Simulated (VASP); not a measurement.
# MnSe (I-4m2) in VASP: single point with r2SCAN

Aim: the single point of MnSe with r2SCAN.

All numbers are computed with VASP 6.6.1; they aren't measurements. Logs are shortened: lines on timing, memory, paths and dates and some standing lists are left out, and cuts for length are marked.

**1. The cell of the first run**

It takes space group I-4m2 (No. 119, tetragonal). The conventional cell has a = 4.115 Å, b = 4.115 Å, c = 5.471 Å, α = 90.00°, β = 90.00°, γ = 90.00°. Mn (site symmetry -4m2) has 4 Se at 2.47 Å within 3.3 Å. Within 3.3 Å of Se (site symmetry -4m2) lie 4 Mn at 2.47 Å.

**2. Single point, r2SCAN, collinear spin, ferromagnetic start (strain -0.0600 x Voigt [0, 0, 1, 0, 0, 0])**

File POSCAR:

```
MnSe
1.0
    0.0000000000      2.9100000000      2.7354000000
    2.9100000000      0.0000000000      2.7354000000
    2.9100000000      2.9100000000      0.0000000000
Mn Se
1 1
Direct
    0.0000000000      0.0000000000      0.0000000000
    0.7500000000      0.7500000000      0.7500000000
```

File INCAR.step1:

```
SYSTEM = MnSe
ALGO = Normal
EDIFF = 1E-4
ENCUT = 520
GGA = PE
ISMEAR = 0
ISPIN = 2
LASPH = .TRUE.
LCHARG = .FALSE.
LMAXMIX = 4
LREAL = .FALSE.
LWAVE = .TRUE.
MAGMOM = 4.8 0
NBANDS = 20
NELM = 150
PREC = Accurate
SIGMA = 0.05
```

File INCAR.step2:

```
SYSTEM = MnSe
ALGO = Normal
EDIFF = 1E-6
ENCUT = 520
ISIF = 2
ISMEAR = 0
ISPIN = 2
ISTART = 1
LASPH = .TRUE.
LCHARG = .FALSE.
LMAXMIX = 4
LMIXTAU = .TRUE.
LORBIT = 11
LREAL = .FALSE.
LWAVE = .FALSE.
MAGMOM = 4.8 0
METAGGA = R2SCAN
NBANDS = 20
NELM = 150
PREC = Accurate
SIGMA = 0.05
```

File KPOINTS:

```
k-points
0
G
  10 10 10
  0 0 0
```

Potentials or basis: VASP PAW PBE potentials, release 64 (Mn_pv, Se).

Run with:

```sh
$ cat potpaw_PBE.64/Mn_pv/POTCAR potpaw_PBE.64/Se/POTCAR > POTCAR
$ cp INCAR.step1 INCAR
$ mpirun -np 1 vasp_std > vasp.out
$ cp INCAR.step2 INCAR
$ mpirun -np 1 vasp_std > vasp.out
```

OUTCAR:

```text
SYSTEM = MnSe
   EDIFF = 1E-6
   ENCUT = 520
   ISIF = 2
   ISMEAR = 0
   ISPIN = 2
   ISTART = 1
   LASPH = .TRUE.
   LORBIT = 11
   LREAL = .FALSE.
   METAGGA = R2SCAN
   NELM = 150
   PREC = Accurate

 ion  position               nearest neighbor table
   1  0.000  0.000  0.000-   2 2.47   2 2.47   2 2.47   2 2.47
   2  0.750  0.750  0.750-   1 2.47   1 2.47   1 2.47   1 2.47

  LATTYP: Found a body centered tetragonal cell.
 ALAT       =     4.1153614665
 C/A-ratio  =     1.3293607486

  Lattice vectors:

 A1 = (   0.0000000000,  -2.9100000000,  -2.7354000000)
 A2 = (   0.0000000000,   2.9100000000,  -2.7354000000)
 A3 = (   2.9100000000,   0.0000000000,   2.7354000000)

Analysis of symmetry for initial positions (statically):
=====================================================================
 Subroutine PRICEL returns:
 Original cell was already a primitive cell.

 Routine SETGRP: Setting up the symmetry group for a
 body centered tetragonal supercell.

 Subroutine GETGRP returns: Found  8 space group operations
 (whereof  8 operations were pure point group operations)
 out of a pool of 16 trial point group operations.

The static configuration has the point symmetry D_2d.

Analysis of symmetry for dynamics (positions and initial velocities):
=====================================================================
 Subroutine PRICEL returns:
 Original cell was already a primitive cell.

 Routine SETGRP: Setting up the symmetry group for a
 body centered tetragonal supercell.

 Subroutine GETGRP returns: Found  8 space group operations
 (whereof  8 operations were pure point group operations)
 out of a pool of 16 trial point group operations.

The dynamic configuration has the point symmetry D_2d.

Analysis of structural, dynamic, and magnetic symmetry:
=====================================================================
 Subroutine PRICEL returns:
 Original cell was already a primitive cell.

 Routine SETGRP: Setting up the symmetry group for a
 body centered tetragonal supercell.

 Subroutine GETGRP returns: Found  8 space group operations
 (whereof  8 operations were pure point group operations)
 out of a pool of 16 trial point group operations.

The overall configuration has the point symmetry D_2d.

 Subroutine INISYM returns: Found  8 space group operations
 (whereof  8 operations are pure point group operations),
 and found     1 'primitive' translations

----------------------------------------------------------------------------------------

                                     Primitive cell

  volume of cell :      46.3273

  direct lattice vectors                    reciprocal lattice vectors
     0.000000000  2.910000000  2.735400000    -0.171821306  0.171821306  0.182788623
     2.910000000  0.000000000  2.735400000     0.171821306 -0.171821306  0.182788623
     2.910000000  2.910000000  0.000000000     0.171821306  0.171821306 -0.182788623

  length of vectors
     3.993809354  3.993809354  4.115361467     0.304067103  0.304067103  0.304067103

  position of ions in fractional coordinates (direct lattice)
     0.000000000  0.000000000  0.000000000
     0.750000000  0.750000000  0.750000000

  ion indices of the primitive-cell ions
   primitive index   ion index
                 1           1
                 2           2

----------------------------------------------------------------------------------------

 KPOINTS: k-points

Automatic generation of k-mesh.
 Grid dimensions read from file:
 generate k-points for:   10   10   10

 Generating k-lattice:

  Cartesian coordinates                     Fractional coordinates (reciprocal lattice)
    -0.017182131  0.017182131  0.018278862     0.100000000  0.000000000  0.000000000
     0.017182131 -0.017182131  0.018278862     0.000000000  0.100000000  0.000000000
     0.017182131  0.017182131 -0.018278862    -0.000000000 -0.000000000  0.100000000

  Length of vectors
     0.030406710  0.030406710  0.030406710

  Shift w.r.t. Gamma in fractional coordinates (k-lattice)
     0.000000000  0.000000000  0.000000000

 Subroutine IBZKPT returns following result:
 ===========================================

 Found    102 irreducible k-points:

 Following reciprocal coordinates:
            Coordinates               Weight
  0.000000  0.000000  0.000000      1.000000
  0.100000  0.000000  0.000000      8.000000
  0.200000  0.000000  0.000000      8.000000
  0.300000  0.000000  0.000000      8.000000
  0.400000  0.000000  0.000000      8.000000
  0.500000  0.000000  0.000000      4.000000
[... 16 lines left out ...]
  0.300000  0.300000  0.000000      2.000000
  0.400000  0.300000  0.000000      8.000000
 [... further k-points ...]
   k-points           NKPTS =    102   k-points in BZ     NKDIM =    102   number of bands    NBANDS=     20
   number of dos      NEDOS =    301   number of ions     NIONS =      2
   total plane-waves  NPLWV =  28800
   dimension x,y,z NGX =    30 NGY =   30 NGZ =   32
   dimension x,y,z NGXF=    60 NGYF=   60 NGZF=   64
   ions per type =               1   1
   NGX,Y,Z   is equivalent  to a cutoff of  12.49, 12.49, 12.93 a.u.
   NGXF,Y,Z  is equivalent  to a cutoff of  24.98, 24.98, 25.85 a.u.
 SYSTEM =  MnSe
   PREC   = accura    normal or accurate (medium, high low for compatibility)
   ISTART =      1    job   : 0-new  1-cont  2-samecut
   ICHARG =      0    charge: 1-file 2-atom 10-const
   ISPIN  =      2    spin polarized calculation?
   LNONCOLLINEAR =      F non collinear calculations
   LSORBIT =      F    spin-orbit coupling
   LASPH  =      T    aspherical Exc in radial PAW
   ENCUT  =  520.0 eV  38.22 Ry    6.18 a.u.   7.43  7.43  7.65*2*pi/ulx,y,z
   NELM   =    150;   NELMIN=  2; NELMDL=  0     # of ELM steps
   EDIFF  = 0.1E-05   stopping-criterion for ELM
   LREAL  =      F    real-space projection
   EDIFFG = 0.1E-04   stopping-criterion for IOM
   NSW    =      0    number of steps for IOM
   IBRION =     -1    ionic relax: 0-MD 1-quasi-New 2-CG
   NFREE  =      0    steps in history (QN), initial steepest desc. (CG)
   ISIF   =      2    stress and relaxation
   ISYM   =      2    0-nonsym 1-usesym 2-fastsym
   POTIM  = 0.5000    time-step for ionic-motion
   TEBEG  =    0.0;   TEEND  =   0.0 temperature during run
   PSTRESS=    0.0 pullay stress
   NELECT =      19.0000    total number of electrons
   NUPDOWN=      -1.0000    fix difference up-down
   EMIN   =  10.00;   EMAX   =-10.00  energy-range for DOS
   EFERMI =   0.00;   METHOD = LEGACY
   ISMEAR =     0;   SIGMA  =   0.05  broadening in eV -4-tet -1-fermi 0-gaus
   EFERMI_NEDOS =   21; number of points for ismear=-14 and -15
   IALGO  =     38    algorithm
   IMIX   =      4    mixing-type and parameters
     AMIX     =   0.40;   BMIX     =  1.00
     AMIX_MAG =   1.60;   BMIX_MAG =  1.00
  volume/ion in A,a.u.               =      23.16       156.32
  Fermi-wavevector in a.u.,A,eV,Ry     =   1.216318  2.298508 20.128856  1.479429
  Thomas-Fermi vector in A             =   2.351676
   LORBIT       =     11    0 simple, 1 ext, 2 COOP (PROOUT), +10 PAW based schemes
   METAGGA = R2SCAN    functional components
   LHFCALC =     F    Hartree Fock is set to
   AEXX    =    0.0000 exact exchange contribution
   IVDW    =     0    specifies the selected vdW correction
   LEPSILON=     F    determine dielectric tensor
   LRPA    =     F    only Hartree local field effects (RPA)
 spin polarized calculation
 Gauss-broadening in eV      SIGMA  =   0.05
  energy-cutoff  :      520.00
  volume of cell :       46.33
 maximum number of plane-waves:      1266
 NGX is ok and might be reduce to    30
   NGX = 15   NGY = 15   NGZ = 15

 number of electron      18.9999998 magnetization       4.9986444

 Free energy of the ion-electron system (eV)
  ---------------------------------------------------
  ext. energy  EPLUGINS =         0.00000000
  ---------------------------------------------------
  free energy    TOTEN  =       -30.75303821 eV

  energy without entropy =      -30.75298619  energy(sigma->0) =      -30.75301220

 E-fermi :   4.5739     XC(G=0):  -9.9375

 val. band max:        4.4304017730   @ k =   0.0000   0.0000   0.0000
 cond. band min:       4.5905762481   @ k =   0.0000   0.0000   0.0000
 fundamental gap:      0.1601744751
 Fermi energy:         4.5738595304

 spin component 1

 k-point     1 :       0.0000    0.0000    0.0000
  band No.  band energies     occupation
      1     -49.0554      1.00000
      2     -49.0294      1.00000
      3     -49.0293      1.00000
      4     -10.5677      1.00000
      5      -1.1161      1.00000
      6      -1.1159      1.00000
[... 12 lines left out ...]
     19      15.7730      0.00000
     20      16.0699      0.00000
[... 507 lines left out ...]
 k-point    24 :       0.4000    0.3000    0.0000
  band No.  band energies     occupation
      1     -49.0578      1.00000
      2     -49.0305      1.00000
      3     -49.0304      1.00000
      4      -9.7680      1.00000
      5      -1.7965      1.00000
      6      -0.7325      1.00000
[... 12 lines left out ...]
     19      19.0571      0.00000
     20      20.2034      0.00000

 [... further k-points ...]

 spin component 2

 k-point     1 :       0.0000    0.0000    0.0000
  band No.  band energies     occupation
      1     -42.9278      1.00000
      2     -42.9092      1.00000
      3     -42.9079      1.00000
      4     -10.2786      1.00000
      5       1.0500      1.00000
      6       1.0501      1.00000
[... 12 lines left out ...]
     19      17.0351      0.00000
     20      17.2582      0.00000
[... 507 lines left out ...]
 k-point    24 :       0.4000    0.3000    0.0000
  band No.  band energies     occupation
      1     -42.9320      1.00000
      2     -42.9112      1.00000
      3     -42.9097      1.00000
      4      -9.5105      1.00000
      5      -0.6292      1.00000
      6       0.6757      1.00000
[... 12 lines left out ...]
     19      20.0639      0.00000
     20      21.1616      0.00000

 [... further k-points ...]

------------------------ aborting loop because EDIFF is reached ----------------------------------------

  FORCE on cell =-STRESS in cart. coord.  units (eV):
  Direction    XX          YY          ZZ          XY          YZ          ZX
  --------------------------------------------------------------------------------------
  -------------------------------------------------------------------------------------
  Total        2.3008007      2.3008007      2.3550925      0.0000000      0.0000000      0.0000000
  in kB       79.5706237     79.5706237     81.4482442      0.0000000      0.0000000      0.0000000
  external PRESSURE =      80.1964972 kB  Pullay stress =       0.0000000 kB

 VOLUME and BASIS-vectors are now :
 -----------------------------------------------------------------------------
  energy-cutoff  :      520.00
  volume of cell :       46.33
      direct lattice vectors                 reciprocal lattice vectors
     0.000000000  2.910000000  2.735400000    -0.171821306  0.171821306  0.182788623
     2.910000000  0.000000000  2.735400000     0.171821306 -0.171821306  0.182788623
     2.910000000  2.910000000  0.000000000     0.171821306  0.171821306 -0.182788623

 POSITION                                       TOTAL-FORCE (eV/Angst)
 -----------------------------------------------------------------------------------
      0.00000      0.00000      0.00000         0.000000      0.000000      0.000000
      4.36500      4.36500      4.10310        -0.000000     -0.000000     -0.000000
 -----------------------------------------------------------------------------------
    total drift:                                0.000013      0.000013     -0.000093

  FREE ENERGIE OF THE ION-ELECTRON SYSTEM (eV)
  ---------------------------------------------------
  free  energy   TOTEN  =       -30.7530382080 eV

  energy  without entropy=      -30.7529861891  energy(sigma->0) =      -30.75301220

 total charge

# of ion       s       p       d       tot
------------------------------------------
    1        0.293   6.232   4.895  11.420
    2        1.427   2.574   0.033   4.034
--------------------------------------------------
tot          1.720   8.806   4.928  15.455

 magnetization (x)

# of ion       s       p       d       tot
------------------------------------------
    1        0.055   0.074   4.316   4.444
    2        0.012   0.054   0.024   0.090
--------------------------------------------------
tot          0.067   0.128   4.340   4.534
```

Run time: 5.4 min. Hardware: 1 thread of Intel Xeon 6975P-C (Granite Rapids), shared host; peak memory 0.31 GiB.

Results:

```
Free energy                                           : -30.7530 eV
Pressure                                              : 8.0 GPa
Band gap on the k mesh                                : 0.01 eV (least direct gap 0.86 eV)
Net moment                                            : 5.00 μB per cell
Site moments                                          : Mn +4.44; Se +0.09 μB
Valence electrons inside the program's atomic spheres : Mn 11.42; Se 4.03
```

Caveat: the cell differs from its parent crystal (strain -0.0600 x Voigt [0, 0, 1, 0, 0, 0]); the cell stands under pressure; the smearing spreads over this small gap; semilocal functionals underestimate gaps, and a narrow one can read as zero; the PAW data sets were made with another functional, which shifts forces and pressure a little; a cell with one magnetic atom can't hold antiferromagnetic order, which such compounds often take.

The gap in the log of VASP goes by the Fermi energy; the results here count the filled bands.